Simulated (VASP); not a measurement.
# Cu2Sb (P4/nmm) in VASP: notebook

Runs on Cu2Sb. Level: PBEsol. Tasks: single point.

All numbers are computed with VASP 6.6.1; they aren't measurements. Logs are shortened: lines on timing, memory, paths and dates and some standing lists are left out, and cuts for length are marked.

**1. The cell of the first run**

It takes space group P4/nmm (No. 129, tetragonal). The conventional cell has a = 3.761 Å, b = 3.761 Å, c = 5.887 Å, α = 90.00°, β = 90.00°, γ = 90.00°. Within 3.2 Å of Cu (site symmetry -4m2) lie 8 Cu at 2.46 to 2.66 Å and 4 Sb at 2.62 Å. Cu (site symmetry 4mm) has 4 Cu at 2.46 Å and 5 Sb at 2.49 to 2.67 Å within 3.2 Å. Within 3.5 Å of Sb (site symmetry 4mm) lie 10 Cu at 2.49 to 3.40 Å and 4 Sb at 3.48 Å.

**2. Single point, PBEsol (13.88 Å³/atom)**

INCAR

```
PREC = Accurate ; ENCUT = 520
EDIFF = 1E-7 ; ISMEAR = 0
SIGMA = 0.1 ; LREAL = F
LASPH = T ; NELM = 80
ALGO = Fast ; ISIF = 2
LWAVE = F ; LCHARG = F
GGA = PS ; NBANDS = 36
```

KPOINTS

```
regular mesh
0
Gamma
  10 10 6
```

POSCAR

```
Cu2Sb
1.0
    3.7609837286      0.0000000000      0.0000000000
    0.0000000000      3.7609837286      0.0000000000
    0.0000000000      0.0000000000      5.8871915685
Cu Sb
4 2
Direct
    0.0000000000      0.0000000000      0.0000000000
    0.5000000000      0.5000000000      0.0000000000
    0.5000000000      0.0000000000      0.2682424839
    0.0000000000      0.5000000000      0.7317575161
    0.5000000000      0.0000000000      0.6910482784
    0.0000000000      0.5000000000      0.3089517216
```

Potentials or basis: VASP PAW PBE potentials, release 64 (Cu, Sb).

Started as:

```console
> cat potpaw_PBE.64/Cu/POTCAR potpaw_PBE.64/Sb/POTCAR > POTCAR
> mpirun -np 1 vasp_std > vasp.out
```

OUTCAR:

```text
PREC = Accurate
   ENCUT = 520
   EDIFF = 1E-7
   ISMEAR = 0
   LREAL = F
   LASPH = T
   NELM = 80
   ISIF = 2
   GGA = PS

 ion  position               nearest neighbor table
   1  0.000  0.000  0.000-   3 2.46   4 2.46   4 2.46   3 2.46   5 2.62   6 2.62   6 2.62   5 2.62
                             2 2.66   2 2.66   2 2.66   2 2.66
   2  0.500  0.500  0.000-   3 2.46   4 2.46   3 2.46   4 2.46   5 2.62   5 2.62   6 2.62   6 2.62
                             1 2.66   1 2.66   1 2.66   1 2.66
   3  0.500  0.000  0.268-   1 2.46   2 2.46   2 2.46   1 2.46   5 2.49   6 2.67   6 2.67   6 2.67
                             6 2.67
   4  0.000  0.500  0.732-   1 2.46   2 2.46   1 2.46   2 2.46   6 2.49   5 2.67   5 2.67   5 2.67
                             5 2.67
   5  0.500  0.000  0.691-   3 2.49   2 2.62   1 2.62   2 2.62   1 2.62   4 2.67   4 2.67   4 2.67
                             4 2.67   6 3.48   6 3.48   6 3.48   6 3.48
   6  0.000  0.500  0.309-   4 2.49   2 2.62   1 2.62   1 2.62   2 2.62   3 2.67   3 2.67   3 2.67
                             3 2.67   5 3.48   5 3.48   5 3.48   5 3.48

  LATTYP: Found a simple tetragonal cell.
 ALAT       =     3.7609837286
 C/A-ratio  =     1.5653329005

  Lattice vectors:

 A1 = (   3.7609837286,   0.0000000000,   0.0000000000)
 A2 = (   0.0000000000,   3.7609837286,   0.0000000000)
 A3 = (   0.0000000000,   0.0000000000,   5.8871915685)

Analysis of symmetry for initial positions (statically):
=====================================================================
 Subroutine PRICEL returns:
 Original cell was already a primitive cell.

 Routine SETGRP: Setting up the symmetry group for a
 simple tetragonal supercell.

 Subroutine GETGRP returns: Found 16 space group operations
 (whereof  8 operations were pure point group operations)
 out of a pool of 16 trial point group operations.

The static configuration has the point symmetry D_2d.
 The point group associated with its full space group is D_4h.

Analysis of symmetry for dynamics (positions and initial velocities):
=====================================================================
 Subroutine PRICEL returns:
 Original cell was already a primitive cell.

 Routine SETGRP: Setting up the symmetry group for a
 simple tetragonal supercell.

 Subroutine GETGRP returns: Found 16 space group operations
 (whereof  8 operations were pure point group operations)
 out of a pool of 16 trial point group operations.

The dynamic configuration has the point symmetry D_2d.
 The point group associated with its full space group is D_4h.

[... 110 lines left out ...]
   IBRION =     -1    ionic relax: 0-MD 1-quasi-New 2-CG
   NFREE  =      0    steps in history (QN), initial steepest desc. (CG)
   ISIF   =      2    stress and relaxation
   ISYM   =      2    0-nonsym 1-usesym 2-fastsym
   POTIM  = 0.5000    time-step for ionic-motion
   TEBEG  =    0.0;   TEEND  =   0.0 temperature during run
   PSTRESS=    0.0 pullay stress
   NELECT =      54.0000    total number of electrons
   NUPDOWN=      -1.0000    fix difference up-down
   EMIN   =  10.00;   EMAX   =-10.00  energy-range for DOS
   EFERMI =   0.00;   METHOD = LEGACY
   ISMEAR =     0;   SIGMA  =   0.10  broadening in eV -4-tet -1-fermi 0-gaus
   EFERMI_NEDOS =   21; number of points for ismear=-14 and -15
   IALGO  =     68    algorithm
   IMIX   =      4    mixing-type and parameters
     AMIX     =   0.40;   BMIX     =  1.00
     AMIX_MAG =   1.60;   BMIX_MAG =  1.00
  volume/ion in A,a.u.               =      13.88        93.66
  Fermi-wavevector in a.u.,A,eV,Ry     =   1.416997  2.677737 27.318889  2.007882
  Thomas-Fermi vector in A             =   2.538274
   LORBIT       =      0    0 simple, 1 ext, 2 COOP (PROOUT), +10 PAW based schemes
   GGA     = PS    functional components
   LHFCALC =     F    Hartree Fock is set to
   AEXX    =    0.0000 exact exchange contribution
   IVDW    =     0    specifies the selected vdW correction
   LEPSILON=     F    determine dielectric tensor
   LRPA    =     F    only Hartree local field effects (RPA)
 non-spin polarized calculation
 RMM-DIIS sequential band-by-band and
 Gauss-broadening in eV      SIGMA  =   0.10
  energy-cutoff  :      520.00
  volume of cell :       83.27
 maximum number of plane-waves:      2264
 NGX is ok and might be reduce to    28
   NGX = 13   NGY = 13   NGZ = 21

 number of electron      54.0000016 magnetization

 Free energy of the ion-electron system (eV)
  ---------------------------------------------------
  ext. energy  EPLUGINS =         0.00000000
  ---------------------------------------------------
  free energy    TOTEN  =       -25.74557023 eV

  energy without entropy =      -25.73903044  energy(sigma->0) =      -25.74230033

 E-fermi :  10.9302     XC(G=0): -12.5354

 val. band max:       10.9277465183   @ k =   0.5000   0.2000   0.5000
 cond. band min:      10.9512433962   @ k =   0.1000   0.1000   0.0000
 fundamental gap:      0.0234968780
 Fermi energy:        10.9301608708

 k-point     1 :       0.0000    0.0000    0.0000
  band No.  band energies     occupation
      1      -2.8361      2.00000
      2       0.0779      2.00000
      3       2.9833      2.00000
      4       5.3270      2.00000
      5       5.6293      2.00000
      6       5.6293      2.00000
[... 925 lines left out ...]
     35      17.5168      0.00000
     36      17.6611      0.00000

 [... further k-points ...]

------------------------ aborting loop because EDIFF is reached ----------------------------------------

  FORCE on cell =-STRESS in cart. coord.  units (eV):
  Direction    XX          YY          ZZ          XY          YZ          ZX
  --------------------------------------------------------------------------------------
  -------------------------------------------------------------------------------------
  Total       10.1818753     10.1818753     10.2616167      0.0000000     -0.0000000      0.0000000
  in kB      195.8967716    195.8967716    197.4309770      0.0000000     -0.0000000      0.0000000
  external PRESSURE =     196.4081734 kB  Pullay stress =       0.0000000 kB

 VOLUME and BASIS-vectors are now :
 -----------------------------------------------------------------------------
  energy-cutoff  :      520.00
  volume of cell :       83.27
      direct lattice vectors                 reciprocal lattice vectors
     3.760983729  0.000000000  0.000000000     0.265887883  0.000000000  0.000000000
     0.000000000  3.760983729  0.000000000     0.000000000  0.265887883  0.000000000
     0.000000000  0.000000000  5.887191568     0.000000000  0.000000000  0.169860279

 POSITION                                       TOTAL-FORCE (eV/Angst)
 -----------------------------------------------------------------------------------
      0.00000      0.00000      0.00000        -0.000000     -0.000000      0.000000
      1.88049      1.88049      0.00000        -0.000000      0.000000      0.000000
      1.88049      0.00000      1.57919         0.000000     -0.000000      0.017586
      0.00000      1.88049      4.30800        -0.000000     -0.000000     -0.017586
      1.88049      0.00000      4.06833        -0.000000     -0.000000     -0.017591
      0.00000      1.88049      1.81886        -0.000000      0.000000      0.017591
 -----------------------------------------------------------------------------------
    total drift:                                0.000000      0.000000      0.000000

  FREE ENERGIE OF THE ION-ELECTRON SYSTEM (eV)
  ---------------------------------------------------
  free  energy   TOTEN  =       -25.7455702253 eV

  energy  without entropy=      -25.7390304444  energy(sigma->0) =      -25.74230033
```

stdout:

```text
POSCAR found type information on POSCAR CuSb
 POSCAR found :  2 types and       6 ions
 scaLAPACK will be used
 -----------------------------------------------------------------------------
|                                                                             |
|                                                                             |
|     You enforced a specific xc type in the INCAR file but a different       |
|     I HOPE YOU KNOW WHAT YOU ARE DOING!                                     |
|                                                                             |
 -----------------------------------------------------------------------------

 LDA part: xc-table for (Slater+PW92), standard interpolation
 POSCAR, INCAR and KPOINTS ok, starting setup
 FFT: planning ... GRIDC
 FFT: planning ... GRID_SOFT
 FFT: planning ... GRID
 WAVECAR not read
 entering main loop
WARNING in EDDRMM: call to ZHEGV failed, returncode =   8  4     33
```

It took 2 min on 1 thread of Intel Xeon 6975P-C (Granite Rapids), shared host; peak memory 0.33 GiB.

What came out:

```
Free energy            : -25.7456 eV
Pressure               : 19.6 GPa
Largest force          : 0.018 eV/Å
Band gap on the k mesh : zero (bands 27 and 28 overlap by 4.15 eV)
```

Forces in eV/Å, atoms in the order of the input:
```
Cu   0.000  0.000  0.000
Cu   0.000  0.000  0.000
Cu   0.000  0.000  0.018
Cu   0.000  0.000 -0.018
Sb   0.000  0.000 -0.018
Sb   0.000  0.000  0.018
```

Caveat: the cell stands under pressure; the PAW data sets were made with another functional, which shifts forces and pressure a little; spin-orbit coupling is left out, which moves the levels of the heavy elements.

**3. Single point, PBEsol (14.35 Å³/atom)**

This run uses another cell than the first one, of 14.35 Å³/atom.

INCAR

```
ALGO = Fast
EDIFF = 1E-7
ENCUT = 520
GGA = PS
ISIF = 2
ISMEAR = 0
LASPH = True
LCHARG = False
LREAL = False
LWAVE = False
NBANDS = 36
NELM = 80
PREC = Accurate
SIGMA = 0.1
```

KPOINTS

```
k-points
0
Gamma
  10 10 6
```

POSCAR

```
Cu2Sb
1.0
    3.8105168329      0.0000000000      0.0000000000
    0.0000000000      3.8105168329      0.0000000000
    0.0000000000      0.0000000000      5.9306463606
Cu Sb
4 2
Direct
    0.0000000000      0.0000000000      0.0000000000
    0.5000000000      0.5000000000      0.0000000000
    0.5000000000      0.0000000000      0.2674648172
    0.0000000000      0.5000000000      0.7325351828
    0.5000000000      0.0000000000      0.6925500828
    0.0000000000      0.5000000000      0.3074499172
```

Potentials or basis: VASP PAW PBE potentials, release 64 (Cu, Sb).

Started as:

```console
> cat potpaw_PBE.64/Cu/POTCAR potpaw_PBE.64/Sb/POTCAR > POTCAR
> mpirun -np 1 vasp_std > vasp.out
```

Run time: 3.6 min. Hardware: 1 thread of Intel Xeon 6975P-C (Granite Rapids), shared host; peak memory 0.33 GiB.

It converged, with:

- Free energy: -26.0364 eV
- Pressure: 13.4 GPa
- Largest force: 0.017 eV/Å
- Band gap on the k mesh: zero (bands 27 and 28 overlap by 4.02 eV)

Forces on the atoms (eV/Å):
```
Cu   0.000  0.000  0.000
Cu   0.000  0.000  0.000
Cu   0.000  0.000  0.017
Cu   0.000  0.000 -0.017
Sb   0.000  0.000 -0.013
Sb   0.000  0.000  0.013
```

Stress tensor (GPa, compression positive):
```
13.33  0.00  0.00
 0.00 13.33  0.00
 0.00  0.00 13.47
```

Levels at points of the mesh, in eV from the Fermi level:
| k point | band 23 | band 24 | band 25 | band 26 | band 27 | band 28 | band 29 | band 30 | band 31 | band 32 |
| --- | --- | --- | --- | --- | --- | --- | --- | --- | --- | --- |
| (0.00, 0.00, 0.00) | -2.82 | -2.82 | -2.69 | -0.85 | 1.50 | 1.50 | 2.44 | 3.19 | 3.34 | 4.79 |
| (0.50, 0.00, 0.00) | -2.39 | -2.39 | -2.15 | -2.15 | 1.11 | 1.11 | 3.14 | 3.14 | 5.42 | 5.42 |
| (0.50, 0.50, 0.00) | -2.89 | -2.89 | -2.88 | -2.88 | -2.46 | -2.46 | -0.11 | -0.11 | 2.17 | 2.17 |
| (0.00, 0.00, 0.50) | -2.12 | -1.53 | -1.17 | -1.17 | -0.32 | -0.32 | 1.36 | 2.57 | 3.76 | 3.92 |
| (0.50, 0.00, 0.50) | -2.90 | -2.90 | 0.65 | 0.65 | 1.44 | 1.44 | 1.78 | 1.78 | 3.61 | 3.61 |
| (0.50, 0.50, 0.50) | -2.97 | -2.97 | -2.89 | -2.89 | -2.12 | -2.12 | 3.26 | 3.26 | 4.33 | 4.33 |

Caveat: the cell stands under pressure; the PAW data sets were made with another functional, which shifts forces and pressure a little; spin-orbit coupling is left out, which moves the levels of the heavy elements.

**4. Single point, PBEsol (14.83 Å³/atom)**

This run uses another cell than the first one, of 14.83 Å³/atom.

INCAR

```
SYSTEM = Cu2Sb
ALGO = Fast ; EDIFF = 1E-7
ENCUT = 520 ; GGA = PS
ISIF = 2 ; ISMEAR = 0
LASPH = .TRUE. ; LCHARG = .FALSE.
LREAL = .FALSE. ; LWAVE = .FALSE.
NBANDS = 36 ; NELM = 60
PREC = Accurate ; SIGMA = 0.1
```

KPOINTS

```
k-points
0
G
  10 10 6
  0 0 0
```

POSCAR

```
Cu2Sb
1.0
    3.8598587891      0.0000000000      0.0000000000
    0.0000000000      3.8598587891      0.0000000000
    0.0000000000      0.0000000000      5.9705374302
Cu Sb
4 2
Direct
    0.0000000000      0.0000000000      0.0000000000
    0.5000000000      0.5000000000      0.0000000000
    0.5000000000      0.0000000000      0.2665577499
    0.0000000000      0.5000000000      0.7334422501
    0.5000000000      0.0000000000      0.6940993080
    0.0000000000      0.5000000000      0.3059006920
```

Started as:

```console
> cat potpaw_PBE.64/Cu/POTCAR potpaw_PBE.64/Sb/POTCAR > POTCAR
> mpirun -np 1 vasp_std > vasp.out
```

Wall time 3.3 min (1 thread of Intel Xeon 6975P-C (Granite Rapids), shared host); peak memory 0.35 GiB.

It converged, with:

```yaml
Free_energy: -26.2271 eV
Pressure: 8.3 GPa
Largest_force: 0.015 eV/Å
Band_gap_on_the_k_mesh: zero (bands 27 and 28 overlap by 3.89 eV)
```

Forces on the atoms (eV/Å):
```
Cu   0.000  0.000  0.000
Cu   0.000  0.000  0.000
Cu   0.000  0.000  0.015
Cu   0.000  0.000 -0.015
Sb   0.000  0.000 -0.011
Sb   0.000  0.000  0.011
```

Stress tensor (GPa, compression positive):
```
8.21 0.00 0.00
0.00 8.21 0.00
0.00 0.00 8.37
```

Levels at points of the mesh, in eV from the Fermi level:
```
           k point  band 24  band 25  band 26  band 27  band 28  band 29  band 30  band 31
(0.00, 0.00, 0.00)    -2.70    -2.62    -0.92     1.47     1.47     2.23     3.07     3.27
(0.50, 0.00, 0.00)    -2.29    -2.06    -2.06     1.07     1.07     3.07     3.07     5.33
(0.50, 0.50, 0.00)    -2.78    -2.74    -2.74    -2.39    -2.39    -0.13    -0.13     2.18
(0.00, 0.00, 0.50)    -1.58    -1.12    -1.12    -0.27    -0.27     1.43     2.40     3.79
(0.50, 0.00, 0.50)    -2.78     0.69     0.69     1.44     1.44     1.71     1.71     3.58
(0.50, 0.50, 0.50)    -2.86    -2.78    -2.78    -2.07    -2.07     3.26     3.26     4.25
```

Caveat: the cell stands under pressure; the PAW data sets were made with another functional, which shifts forces and pressure a little; spin-orbit coupling is left out, which moves the levels of the heavy elements.

(Continued in part 2 of 2.)
